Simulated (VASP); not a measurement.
# TaAgO3 (P4/mmm) in VASP: a series of runs, part 2 of 2

VASP 6.6.1. The steps go on from the part before.

### 3 Single point, PBEsol

INCAR

```
SYSTEM = TaAgO3
ALGO     = Normal         ! electronic algorithm
EDIFF    = 1E-6           ! SCF threshold, eV
ENCUT    = 520            ! plane-wave cutoff, eV
GGA      = PS             ! functional
ISIF     = 2              ! what is computed and relaxed
ISMEAR   = 0              ! smearing method
LASPH    = .True.         ! aspherical terms in the spheres
LCHARG   = .False.        ! write CHGCAR
LREAL    = .False.        ! projectors in reciprocal space
LWAVE    = .False.        ! write WAVECAR
NBANDS   = 28             ! bands
NELM     = 100            ! most SCF steps
PREC     = Accurate       ! precision mode
SIGMA    = 0.05           ! smearing width, eV
```

KPOINTS

```
k-points
0
Gamma
  8 8 8
  0 0 0
```

POSCAR

```
TaAgO3
1.0
    3.6644640643      0.0000000000      0.0000000000
    0.0000000000      3.6644640643      0.0000000000
    0.0000000000      0.0000000000      4.7638032836
Ta Ag O
1 1 3
Direct
    0.0000000000      0.0000000000      0.0000000000
    0.5000000000      0.5000000000      0.5000000000
    0.0000000000      0.0000000000      0.5000000000
    0.0000000000      0.5000000000      0.0000000000
    0.5000000000      0.0000000000      0.0000000000
```

Potentials or basis: VASP PAW PBE potentials, release 64 (Ta_pv, Ag, O).

Run with:

```console
$ cat potpaw_PBE.64/Ta_pv/POTCAR potpaw_PBE.64/Ag/POTCAR potpaw_PBE.64/O/POTCAR > POTCAR
$ mpirun -np 1 vasp_std > vasp.out
```

OUTCAR:

```text
SYSTEM = TaAgO3
   EDIFF = 1E-6
   ENCUT = 520
   GGA = PS
   ISIF = 2
   ISMEAR = 0
   LASPH = .True.
   LREAL = .False.
   NELM = 100
   PREC = Accurate

 ion  position               nearest neighbor table
   1  0.000  0.000  0.000-   4 1.83   5 1.83   4 1.83   5 1.83   3 2.38   3 2.38   2 3.52   2 3.52
                             2 3.52   2 3.52   2 3.52   2 3.52   2 3.52   2 3.52
   2  0.500  0.500  0.500-   3 2.59   3 2.59   3 2.59   3 2.59   1 3.52   1 3.52   1 3.52   1 3.52
                             1 3.52   1 3.52   1 3.52   1 3.52
   3  0.000  0.000  0.500-   1 2.38   1 2.38   2 2.59   2 2.59   2 2.59   2 2.59
   4  0.000  0.500  0.000-   1 1.83   1 1.83
   5  0.500  0.000  0.000-   1 1.83   1 1.83

  LATTYP: Found a simple tetragonal cell.
 ALAT       =     3.6644640643
 C/A-ratio  =     1.3000000000

  Lattice vectors:

 A1 = (   3.6644640643,   0.0000000000,   0.0000000000)
 A2 = (   0.0000000000,   3.6644640643,   0.0000000000)
 A3 = (   0.0000000000,   0.0000000000,   4.7638032836)

Analysis of symmetry for initial positions (statically):
=====================================================================
 Subroutine PRICEL returns:
 Original cell was already a primitive cell.

 Routine SETGRP: Setting up the symmetry group for a
 simple tetragonal supercell.

 Subroutine GETGRP returns: Found 16 space group operations
 (whereof 16 operations were pure point group operations)
 out of a pool of 16 trial point group operations.

The static configuration has the point symmetry D_4h.

Analysis of symmetry for dynamics (positions and initial velocities):
=====================================================================
 Subroutine PRICEL returns:
 Original cell was already a primitive cell.

 Routine SETGRP: Setting up the symmetry group for a
 simple tetragonal supercell.
[... 123 lines left out ...]
   NUPDOWN=      -1.0000    fix difference up-down
   EMIN   =  10.00;   EMAX   =-10.00  energy-range for DOS
   EFERMI =   0.00;   METHOD = LEGACY
   ISMEAR =     0;   SIGMA  =   0.05  broadening in eV -4-tet -1-fermi 0-gaus
   EFERMI_NEDOS =   21; number of points for ismear=-14 and -15
   IALGO  =     38    algorithm
   IMIX   =      4    mixing-type and parameters
     AMIX     =   0.40;   BMIX     =  1.00
     AMIX_MAG =   1.60;   BMIX_MAG =  1.00
  volume/ion in A,a.u.               =      12.79        86.34
  Fermi-wavevector in a.u.,A,eV,Ry     =   1.399920  2.645465 26.664374  1.959776
  Thomas-Fermi vector in A             =   2.522932
   LORBIT       =      0    0 simple, 1 ext, 2 COOP (PROOUT), +10 PAW based schemes
   GGA     = PS    functional components
   LHFCALC =     F    Hartree Fock is set to
   AEXX    =    0.0000 exact exchange contribution
   IVDW    =     0    specifies the selected vdW correction
   LEPSILON=     F    determine dielectric tensor
   LRPA    =     F    only Hartree local field effects (RPA)
 non-spin polarized calculation
 Gauss-broadening in eV      SIGMA  =   0.05
  energy-cutoff  :      520.00
  volume of cell :       63.97
 maximum number of plane-waves:      1760
 NGX is ok and might be reduce to    28
   NGX = 13   NGY = 13   NGZ = 17

 number of electron      40.0000003 magnetization

 Free energy of the ion-electron system (eV)
  ---------------------------------------------------
  ext. energy  EPLUGINS =         0.00000000
  ---------------------------------------------------
  free energy    TOTEN  =       -39.04092212 eV

  energy without entropy =      -39.04079615  energy(sigma->0) =      -39.04085914

 E-fermi :   4.3683     XC(G=0): -11.5178

 val. band max:        4.3663542355   @ k =   0.5000   0.0000   0.0000
 cond. band min:       4.6793208621   @ k =   0.1250   0.0000   0.0000
 fundamental gap:      0.3129666266
 Fermi energy:         4.3682917162

 k-point     1 :       0.0000    0.0000    0.0000
  band No.  band energies     occupation
      1     -31.3238      2.00000
      2     -31.3238      2.00000
      3     -31.1099      2.00000
      4     -15.6955      2.00000
      5     -15.1141      2.00000
      6     -12.7321      2.00000
[... 733 lines left out ...]
     27      12.2915      0.00000
     28      14.8831      0.00000

 [... further k-points ...]
[... 5 lines left out ...]
  --------------------------------------------------------------------------------------
  -------------------------------------------------------------------------------------
  Total       14.8175048     14.8175048    -10.5985732      0.0000000     -0.0000000      0.0000000
  in kB      371.1170485    371.1170485   -265.4503079      0.0000000     -0.0000000      0.0000000
  external PRESSURE =     158.9279297 kB  Pullay stress =       0.0000000 kB

 VOLUME and BASIS-vectors are now :
 -----------------------------------------------------------------------------
  energy-cutoff  :      520.00
  volume of cell :       63.97
      direct lattice vectors                 reciprocal lattice vectors
     3.664464064  0.000000000  0.000000000     0.272891201  0.000000000  0.000000000
     0.000000000  3.664464064  0.000000000     0.000000000  0.272891201  0.000000000
     0.000000000  0.000000000  4.763803284     0.000000000  0.000000000  0.209916309

 POSITION                                       TOTAL-FORCE (eV/Angst)
 -----------------------------------------------------------------------------------
      0.00000      0.00000      0.00000         0.000000      0.000000      0.000000
      1.83223      1.83223      2.38190         0.000000      0.000000      0.000000
      0.00000      0.00000      2.38190         0.000000      0.000000      0.000000
      0.00000      1.83223      0.00000         0.000000      0.000000      0.000000
      1.83223      0.00000      0.00000         0.000000      0.000000      0.000000
 -----------------------------------------------------------------------------------
    total drift:                                0.000000      0.000000     -0.000000

  FREE ENERGIE OF THE ION-ELECTRON SYSTEM (eV)
  ---------------------------------------------------
  free  energy   TOTEN  =       -39.0409221242 eV

  energy  without entropy=      -39.0407961513  energy(sigma->0) =      -39.04085914
```

stdout:

```text
POSCAR found type information on POSCAR TaAgO
 POSCAR found :  3 types and       5 ions
 scaLAPACK will be used
 -----------------------------------------------------------------------------
|                                                                             |
|                                                                             |
|     You enforced a specific xc type in the INCAR file but a different       |
|     I HOPE YOU KNOW WHAT YOU ARE DOING!                                     |
|                                                                             |
 -----------------------------------------------------------------------------

 LDA part: xc-table for (Slater+PW92), standard interpolation
 POSCAR, INCAR and KPOINTS ok, starting setup
 FFT: planning ... GRIDC
 FFT: planning ... GRID_SOFT
 FFT: planning ... GRID
 WAVECAR not read
 entering main loop
```

Run time: 44 s. Hardware: 1 thread of Intel Xeon 6975P-C (Granite Rapids), shared host; peak memory 0.27 GiB.

What came out:

- Free energy: -39.0409 eV
- Pressure: 15.9 GPa
- Band gap on the k mesh: zero (bands 20 and 21 overlap by 0.12 eV)

Stress tensor (GPa, compression positive):
```
 37.11   0.00   0.00
  0.00  37.11   0.00
  0.00   0.00 -26.55
```

Caveat: the stress differs along the axes, from -27 to 37 GPa; the PAW data sets were made with another functional, which shifts forces and pressure a little; spin-orbit coupling is left out, which moves the levels of the heavy elements.

### 4 Single point, PBEsol

INCAR

```
SYSTEM = TaAgO3
PREC     = Accurate       ! precision mode
ENCUT    = 520            ! plane-wave cutoff, eV
EDIFF    = 1E-7           ! SCF threshold, eV
ISMEAR   = 0              ! smearing method
SIGMA    = 0.05           ! smearing width, eV
LREAL    = .FALSE.        ! projectors in reciprocal space
LASPH    = .TRUE.         ! aspherical terms in the spheres
NELM     = 100            ! most SCF steps
ALGO     = Normal         ! electronic algorithm
ISIF     = 2              ! what is computed and relaxed
LWAVE    = .FALSE.        ! write WAVECAR
LCHARG   = .FALSE.        ! write CHGCAR
GGA      = PS             ! functional
NBANDS   = 28             ! bands
```

KPOINTS

```
regular mesh
0
G
  8 8 8
  0 0 0
```

POSCAR: that of step 3 with these lines changed.

```diff
@@ -2,5 +2,5 @@
 1.0
-    3.6644640643      0.0000000000      0.0000000000
-    0.0000000000      3.6644640643      0.0000000000
-    0.0000000000      0.0000000000      4.7638032836
+    3.4937715033      0.0000000000      0.0000000000
+    0.0000000000      3.4937715033      0.0000000000
+    0.0000000000      0.0000000000      5.2406572549
 Ta Ag O
```

Run with:

```console
$ cat potpaw_PBE.64/Ta_pv/POTCAR potpaw_PBE.64/Ag/POTCAR potpaw_PBE.64/O/POTCAR > POTCAR
$ mpirun -np 1 vasp_std > vasp.out
```

Run time: 53 s. Hardware: 1 thread of Intel Xeon 6975P-C (Granite Rapids), shared host; peak memory 0.27 GiB.

The run converged. Its results:

- Free energy: -35.8774 eV
- Pressure: 45.9 GPa
- Band gap on the k mesh: zero (bands 20 and 21 overlap by 1.28 eV)

Stress tensor (GPa, compression positive):
```
 80.57   0.00   0.00
  0.00  80.57   0.00
  0.00   0.00 -23.40
```

Levels at points of the mesh, in eV from the Fermi level:
```tsv
k point	band 18	band 19	band 20	band 21	band 22	band 23
(0.00, 0.00, 0.00)	-2.40	-2.14	-2.14	-1.02	0.53	0.53
(0.50, 0.00, 0.00)	-1.79	-1.74	0.26	0.55	0.60	4.62
(0.50, 0.50, 0.00)	-2.31	-2.22	-1.93	1.52	3.70	5.46
(0.00, 0.00, 0.50)	-2.52	-2.26	-2.26	0.58	0.79	0.79
(0.50, 0.00, 0.50)	-2.15	-1.71	0.03	1.06	3.63	4.78
(0.50, 0.50, 0.50)	-2.31	-2.17	-1.98	2.84	4.11	5.58
```

Caveat: the stress differs along the axes, from -23 to 81 GPa; the PAW data sets were made with another functional, which shifts forces and pressure a little; spin-orbit coupling is left out, which moves the levels of the heavy elements.

### 5 Summary

```tsv
cell	gap on the mesh (eV)	pressure (GPa)
a = 3.563, b = 3.563, c = 5.038 Å, 5 atoms	none	32.1
a = 3.664, b = 3.664, c = 4.764 Å, 5 atoms	none	15.9
a = 3.494, b = 3.494, c = 5.241 Å, 5 atoms	none	45.9
```

Alike in all rows: task single point; level PBEsol; potentials or basis VASP PAW PBE potentials, release 64 (Ta_pv, Ag, O); no spin polarisation; k mesh 8 × 8 × 8; cutoff (eV) 520; smearing gaussian 0.05 eV.

Caveats: the PAW data sets were made with another functional, which shifts forces and pressure a little; spin-orbit coupling is left out, which moves the levels of the heavy elements; the stress differs along the axes, from -25 to 61 GPa (at least some runs); the stress differs along the axes, from -27 to 37 GPa (at least some runs); the stress differs along the axes, from -23 to 81 GPa (at least some runs).

Absolute energies hang on the potentials; compare differences alone.

The gap in the log of VASP goes by the Fermi energy; the results here count the filled bands.